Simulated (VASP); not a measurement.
# ZrPbO3 (P4/mmm) in VASP: single point with LDA

Aim: the single point of ZrPbO3 with LDA.

All numbers are computed with VASP 6.6.1; they aren't measurements. Logs are shortened: lines on timing, memory, paths and dates and some standing lists are left out, and cuts for length are marked.

### Step 1. The cell of the first run

It takes space group P4/mmm (No. 123, tetragonal). The conventional cell has a = 4.267 Å, b = 4.267 Å, c = 4.096 Å, α = 90.00°, β = 90.00°, γ = 90.00°. Within 2.7 Å of Zr (site symmetry 4/mmm) lie 6 O at 2.05 to 2.13 Å. Within 3.9 Å of Pb (site symmetry 4/mmm) lie 12 O at 2.96 to 3.02 Å and 8 Zr at 3.65 Å. O (site symmetry mmm) has 2 Zr at 2.13 Å within 2.8 Å. O (site symmetry 4/mmm) has 2 Zr at 2.05 Å within 2.7 Å.

### Step 2. Single point, LDA

INCAR reads:

```
SYSTEM = ZrPbO3
ALGO     = Normal         ! electronic algorithm
EDIFF    = 1E-6           ! SCF threshold, eV
ENCUT    = 520            ! plane-wave cutoff, eV
GGA      = CA             ! functional
ISIF     = 2              ! what is computed and relaxed
ISMEAR   = 0              ! smearing method
LASPH    = .TRUE.         ! aspherical terms in the spheres
LCHARG   = .TRUE.         ! write CHGCAR
LELF     = .TRUE.         ! ELF
LREAL    = .FALSE.        ! projectors in reciprocal space
LVHAR    = .TRUE.       
LWAVE    = .FALSE.        ! write WAVECAR
NBANDS   = 30             ! bands
NELM     = 100            ! most SCF steps
PREC     = Accurate       ! precision mode
SIGMA    = 0.05           ! smearing width, eV
```

KPOINTS reads:

```
k-points
0
G
  8 8 8
  0 0 0
```

POSCAR reads:

```
ZrPbO3
1.0
    4.2665967820      0.0000000000      0.0000000000
    0.0000000000      4.2665967820      0.0000000000
    0.0000000000      0.0000000000      4.0959329107
Zr Pb O
1 1 3
Direct
    0.0000000000      0.0000000000      0.0000000000
    0.5000000000      0.5000000000      0.5000000000
    0.5000000000      0.0000000000      0.0000000000
    0.0000000000      0.0000000000      0.5000000000
    0.0000000000      0.5000000000      0.0000000000
```

Potentials or basis: VASP PAW LDA potentials, release 64 (Zr_sv, Pb_d, O).

Launch:

```console
$ cat potpaw_LDA.64/Zr_sv/POTCAR potpaw_LDA.64/Pb_d/POTCAR potpaw_LDA.64/O/POTCAR > POTCAR
$ mpirun -np 1 vasp_std > vasp.out
```

OUTCAR:

```text
SYSTEM = ZrPbO3
   EDIFF = 1E-6
   ENCUT = 520
   GGA = CA
   ISIF = 2
   ISMEAR = 0
   LASPH = .TRUE.
   LREAL = .FALSE.
   NELM = 100
   PREC = Accurate

 ion  position               nearest neighbor table
   1  0.000  0.000  0.000-   4 2.05   4 2.05   5 2.13   3 2.13   5 2.13   3 2.13   2 3.65   2 3.65
                             2 3.65   2 3.65   2 3.65   2 3.65   2 3.65   2 3.65
   2  0.500  0.500  0.500-   3 2.96   5 2.96   3 2.96   5 2.96   3 2.96   3 2.96   5 2.96   5 2.96
                             4 3.02   4 3.02   4 3.02   4 3.02   1 3.65   1 3.65   1 3.65   1 3.65
   3  0.500  0.000  0.000-   1 2.13   1 2.13   2 2.96   2 2.96   2 2.96   2 2.96
   4  0.000  0.000  0.500-   1 2.05   1 2.05   2 3.02   2 3.02   2 3.02   2 3.02
   5  0.000  0.500  0.000-   1 2.13   1 2.13   2 2.96   2 2.96   2 2.96   2 2.96

  LATTYP: Found a simple tetragonal cell.
 ALAT       =     4.2665967820
 C/A-ratio  =     0.9600000000

  Lattice vectors:

 A1 = (   4.2665967820,   0.0000000000,   0.0000000000)
 A2 = (   0.0000000000,   4.2665967820,   0.0000000000)
 A3 = (   0.0000000000,   0.0000000000,   4.0959329107)

Analysis of symmetry for initial positions (statically):
=====================================================================
 Subroutine PRICEL returns:
 Original cell was already a primitive cell.

 Routine SETGRP: Setting up the symmetry group for a
 simple tetragonal supercell.

 Subroutine GETGRP returns: Found 16 space group operations
 (whereof 16 operations were pure point group operations)
 out of a pool of 16 trial point group operations.

The static configuration has the point symmetry D_4h.

Analysis of symmetry for dynamics (positions and initial velocities):
=====================================================================
 Subroutine PRICEL returns:
 Original cell was already a primitive cell.

 Routine SETGRP: Setting up the symmetry group for a
 simple tetragonal supercell.

 Subroutine GETGRP returns: Found 16 space group operations
 (whereof 16 operations were pure point group operations)
 out of a pool of 16 trial point group operations.

The dynamic configuration has the point symmetry D_4h.

 Subroutine INISYM returns: Found 16 space group operations
 (whereof 16 operations are pure point group operations),
 and found     1 'primitive' translations

----------------------------------------------------------------------------------------

                                     Primitive cell

  volume of cell :      74.5617

  direct lattice vectors                    reciprocal lattice vectors
     4.266596782  0.000000000  0.000000000     0.234378839  0.000000000  0.000000000
     0.000000000  4.266596782  0.000000000     0.000000000  0.234378839  0.000000000
     0.000000000  0.000000000  4.095932911     0.000000000  0.000000000  0.244144624

  length of vectors
     4.266596782  4.266596782  4.095932911     0.234378839  0.234378839  0.244144624

  position of ions in fractional coordinates (direct lattice)
     0.000000000  0.000000000  0.000000000
     0.500000000  0.500000000  0.500000000
     0.500000000  0.000000000  0.000000000
     0.000000000  0.000000000  0.500000000
     0.000000000  0.500000000  0.000000000

  ion indices of the primitive-cell ions
   primitive index   ion index
                 1           1
                 2           2
                 3           3
                 4           4
                 5           5

----------------------------------------------------------------------------------------

 KPOINTS: k-points

Automatic generation of k-mesh.
 Grid dimensions read from file:
 generate k-points for:    8    8    8

 Generating k-lattice:

  Cartesian coordinates                     Fractional coordinates (reciprocal lattice)
     0.029297355  0.000000000  0.000000000     0.125000000  0.000000000  0.000000000
     0.000000000  0.029297355  0.000000000     0.000000000  0.125000000  0.000000000
     0.000000000  0.000000000  0.030518078     0.000000000  0.000000000  0.125000000

  Length of vectors
     0.029297355  0.029297355  0.030518078

  Shift w.r.t. Gamma in fractional coordinates (k-lattice)
     0.000000000  0.000000000  0.000000000

 Subroutine IBZKPT returns following result:
 ===========================================

 Found     75 irreducible k-points:

 Following reciprocal coordinates:
            Coordinates               Weight
  0.000000  0.000000  0.000000      1.000000
  0.125000  0.000000  0.000000      4.000000
  0.250000  0.000000  0.000000      4.000000
  0.375000  0.000000  0.000000      4.000000
  0.500000  0.000000  0.000000      2.000000
  0.125000  0.125000  0.000000      4.000000
[... 16 lines left out ...]
  0.375000  0.125000  0.125000     16.000000
  0.500000  0.125000  0.125000      8.000000
 [... further k-points ...]
   k-points           NKPTS =     75   k-points in BZ     NKDIM =     75   number of bands    NBANDS=     30
   number of dos      NEDOS =    301   number of ions     NIONS =      5
   total plane-waves  NPLWV =  30720
   dimension x,y,z NGX =    32 NGY =   32 NGZ =   30
   dimension x,y,z NGXF=    64 NGYF=   64 NGZF=   60
   ions per type =               1   1   3
   NGX,Y,Z   is equivalent  to a cutoff of  12.47, 12.47, 12.18 a.u.
   NGXF,Y,Z  is equivalent  to a cutoff of  24.94, 24.94, 24.35 a.u.
 SYSTEM =  ZrPbO3
   PREC   = accura    normal or accurate (medium, high low for compatibility)
   ISTART =      0    job   : 0-new  1-cont  2-samecut
   ICHARG =      2    charge: 1-file 2-atom 10-const
   ISPIN  =      1    spin polarized calculation?
   LNONCOLLINEAR =      F non collinear calculations
   LSORBIT =      F    spin-orbit coupling
   LASPH  =      T    aspherical Exc in radial PAW
   ENCUT  =  520.0 eV  38.22 Ry    6.18 a.u.   7.93  7.93  7.62*2*pi/ulx,y,z
   NELM   =    100;   NELMIN=  2; NELMDL= -5     # of ELM steps
   EDIFF  = 0.1E-05   stopping-criterion for ELM
   LREAL  =      F    real-space projection
   EDIFFG = 0.1E-04   stopping-criterion for IOM
   NSW    =      0    number of steps for IOM
   IBRION =     -1    ionic relax: 0-MD 1-quasi-New 2-CG
   NFREE  =      0    steps in history (QN), initial steepest desc. (CG)
   ISIF   =      2    stress and relaxation
   ISYM   =      2    0-nonsym 1-usesym 2-fastsym
   POTIM  = 0.5000    time-step for ionic-motion
   TEBEG  =    0.0;   TEEND  =   0.0 temperature during run
   PSTRESS=    0.0 pullay stress
   NELECT =      44.0000    total number of electrons
   NUPDOWN=      -1.0000    fix difference up-down
   EMIN   =  10.00;   EMAX   =-10.00  energy-range for DOS
   EFERMI =   0.00;   METHOD = LEGACY
   ISMEAR =     0;   SIGMA  =   0.05  broadening in eV -4-tet -1-fermi 0-gaus
   EFERMI_NEDOS =   21; number of points for ismear=-14 and -15
   IALGO  =     38    algorithm
   IMIX   =      4    mixing-type and parameters
     AMIX     =   0.40;   BMIX     =  1.00
     AMIX_MAG =   1.60;   BMIX_MAG =  1.00
  volume/ion in A,a.u.               =      14.91       100.63
  Fermi-wavevector in a.u.,A,eV,Ry     =   1.373158  2.594892 25.654625  1.885562
  Thomas-Fermi vector in A             =   2.498700
   LORBIT       =      0    0 simple, 1 ext, 2 COOP (PROOUT), +10 PAW based schemes
   GGA     = CA    functional components
   LHFCALC =     F    Hartree Fock is set to
   AEXX    =    0.0000 exact exchange contribution
   IVDW    =     0    specifies the selected vdW correction
   LEPSILON=     F    determine dielectric tensor
   LRPA    =     F    only Hartree local field effects (RPA)
 non-spin polarized calculation
 Gauss-broadening in eV      SIGMA  =   0.05
  energy-cutoff  :      520.00
  volume of cell :       74.56
 maximum number of plane-waves:      2032
 NGX is ok and might be reduce to    32
   NGX = 15   NGY = 15   NGZ = 15

 number of electron      43.9999990 magnetization

 Free energy of the ion-electron system (eV)
  ---------------------------------------------------
  ext. energy  EPLUGINS =         0.00000000
  ---------------------------------------------------
  free energy    TOTEN  =       -42.93673777 eV

  energy without entropy =      -42.93673777  energy(sigma->0) =      -42.93673777

 E-fermi :   5.0997     XC(G=0): -11.2516

 val. band max:        4.8201375981   @ k =   0.5000   0.0000   0.5000
 cond. band min:       6.7888922371   @ k =   0.0000   0.0000   0.5000
 fundamental gap:      1.9687546389
 Fermi energy:         5.0997278225

 k-point     1 :       0.0000    0.0000    0.0000
  band No.  band energies     occupation
      1     -42.0255      2.00000
      2     -20.3744      2.00000
      3     -20.3109      2.00000
      4     -20.3109      2.00000
      5     -11.6038      2.00000
      6     -11.3087      2.00000
[... 22 lines left out ...]
     29      11.6971      0.00000
     30      12.2277      0.00000

 k-point     2 :       0.1250    0.0000    0.0000
  band No.  band energies     occupation
      1     -42.0251      2.00000
      2     -20.3738      2.00000
      3     -20.3413      2.00000
      4     -20.3102      2.00000
      5     -11.5582      2.00000
      6     -11.2788      2.00000
[... 22 lines left out ...]
     29      11.9762      0.00000
     30      12.4945      0.00000

 k-point     3 :       0.2500    0.0000    0.0000
  band No.  band energies     occupation
      1     -42.0242      2.00000
      2     -20.4129      2.00000
      3     -20.3722      2.00000
      4     -20.3085      2.00000
      5     -11.4736      2.00000
      6     -11.2099      2.00000
[... 22 lines left out ...]
     29      12.1150      0.00000
     30      13.4234      0.00000

 k-point     4 :       0.3750    0.0000    0.0000
  band No.  band energies     occupation
      1     -42.0233      2.00000
      2     -20.4823      2.00000
      3     -20.3705      2.00000
      4     -20.3068      2.00000
      5     -11.4049      2.00000
      6     -11.1105      2.00000
[... 616 lines left out ...]
     29      12.8238      0.00000
     30      13.7612      0.00000

 k-point    23 :       0.3750    0.1250    0.1250
  band No.  band energies     occupation
      1     -42.0222      2.00000
      2     -20.4796      2.00000
      3     -20.4175      2.00000
      4     -20.3355      2.00000
      5     -11.2929      2.00000
      6     -11.1115      2.00000
[... 22 lines left out ...]
     29      12.8698      0.00000
     30      14.5690      0.00000

 k-point    24 :       0.5000    0.1250    0.1250
  band No.  band energies     occupation
      1     -42.0219      2.00000
      2     -20.5076      2.00000
      3     -20.4167      2.00000
      4     -20.3348      2.00000
      5     -11.2827      2.00000
      6     -11.0847      2.00000
[... 22 lines left out ...]
     29      12.8745      0.00000
     30      14.8544      0.00000

 [... further k-points ...]

------------------------ aborting loop because EDIFF is reached ----------------------------------------

  FORCE on cell =-STRESS in cart. coord.  units (eV):
  Direction    XX          YY          ZZ          XY          YZ          ZX
  --------------------------------------------------------------------------------------
  -------------------------------------------------------------------------------------
  Total       -6.1157063     -6.1157063     -2.2884338      0.0000000     -0.0000000      0.0000000
  in kB     -131.4138580   -131.4138580    -49.1737017      0.0000000     -0.0000000      0.0000000
  external PRESSURE =    -104.0004725 kB  Pullay stress =       0.0000000 kB

 VOLUME and BASIS-vectors are now :
 -----------------------------------------------------------------------------
  energy-cutoff  :      520.00
  volume of cell :       74.56
      direct lattice vectors                 reciprocal lattice vectors
     4.266596782  0.000000000  0.000000000     0.234378839  0.000000000  0.000000000
     0.000000000  4.266596782  0.000000000     0.000000000  0.234378839  0.000000000
     0.000000000  0.000000000  4.095932911     0.000000000  0.000000000  0.244144624

 POSITION                                       TOTAL-FORCE (eV/Angst)
 -----------------------------------------------------------------------------------
      0.00000      0.00000      0.00000         0.000000      0.000000      0.000000
      2.13330      2.13330      2.04797         0.000000      0.000000      0.000000
      2.13330      0.00000      0.00000         0.000000      0.000000      0.000000
      0.00000      0.00000      2.04797         0.000000      0.000000      0.000000
      0.00000      2.13330      0.00000         0.000000      0.000000      0.000000
 -----------------------------------------------------------------------------------
    total drift:                                0.000000      0.000000     -0.000000

  FREE ENERGIE OF THE ION-ELECTRON SYSTEM (eV)
  ---------------------------------------------------
  free  energy   TOTEN  =       -42.9367377711 eV

  energy  without entropy=      -42.9367377711  energy(sigma->0) =      -42.93673777
```

Run time: 2.2 min. Hardware: 1 thread of Intel Xeon Platinum 8259CL at 2.50GHz (Skylake/Cascade Lake), shared host; peak memory 0.27 GiB.

Results:

```
Free energy            : -42.9367 eV
Pressure               : -10.4 GPa
Band gap on the k mesh : 1.97 eV (least direct gap 2.04 eV)
```

Levels at points of the mesh, in eV from the valence-band top:
| k point | band 19 | band 20 | band 21 | band 22 | band 23 | band 24 | band 25 | band 26 |
| --- | --- | --- | --- | --- | --- | --- | --- | --- |
| (0.00, 0.00, 0.00) | -0.92 | -0.53 | -0.53 | -0.40 | 3.41 | 3.51 | 3.51 | 5.93 |
| (0.50, 0.00, 0.00) | -1.26 | -0.56 | -0.42 | -0.21 | 2.21 | 3.55 | 4.66 | 4.83 |
| (0.50, 0.50, 0.00) | -1.87 | -1.45 | -0.74 | -0.10 | 4.00 | 4.00 | 4.26 | 5.43 |
| (0.00, 0.00, 0.50) | -1.22 | -0.56 | -0.56 | -0.07 | 1.97 | 3.48 | 4.74 | 4.74 |
| (0.50, 0.00, 0.50) | -1.97 | -1.87 | -0.97 | 0.00 | 3.91 | 4.07 | 4.30 | 5.40 |
| (0.50, 0.50, 0.50) | -3.51 | -0.12 | -0.05 | -0.05 | 5.24 | 5.32 | 5.32 | 6.58 |

Caveat: the stress differs along the axes, from -13 to -5 GPa; spin-orbit coupling is left out, which moves the levels of the heavy elements.
